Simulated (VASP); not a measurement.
Here is a VASP 6.6.1 calculation.

The input INCAR:

```
ALGO     = Normal         # electronic algorithm
EDIFF    = 1E-6           # SCF threshold, eV
ENCUT    = 520            # plane-wave cutoff, eV
GGA      = PE             # functional
ISIF     = 2              # what is computed and relaxed
ISMEAR   = 0              # smearing method
LASPH    = True           # aspherical terms in the spheres
LCHARG   = False          # write CHGCAR
LREAL    = False          # projectors in reciprocal space
LWAVE    = False          # write WAVECAR
NBANDS   = 22             # bands
NELM     = 100            # most SCF steps
PREC     = Accurate       # precision mode
SIGMA    = 0.1            # smearing width, eV
```

Contents of KPOINTS:

```
k-points
0
Gamma
  12 12 12
```

The input POSCAR:

```
LuAs
1.0
    0.0000000000      2.8763256727      2.8763256727
    2.8763256727      0.0000000000      2.8763256727
    2.8763256727      2.8763256727      0.0000000000
Lu As
1 1
Direct
    0.5000000000      0.5000000000      0.5000000000
    0.0000000000      0.0000000000      0.0000000000
```

Potentials or basis: VASP PAW PBE potentials, release 64 (Lu, As).

Run with:

```console
$ cat potpaw_PBE.64/Lu/POTCAR potpaw_PBE.64/As/POTCAR > POTCAR
$ mpirun -np 1 vasp_std > vasp.out
```

Question: Predict the band gap on the k mesh.

Answer: None (metal or under the smearing width).

Question: What does it give for the pressure?

Answer: -1.8 GPa.

The run has no spin-orbit coupling, so splittings on Lu are missing.

The PBE single point behind this (2 atoms in its input) took 43 s (wall time) on one MPI rank of Intel Xeon Platinum 8488C (Sapphire Rapids). The host was shared with other jobs.
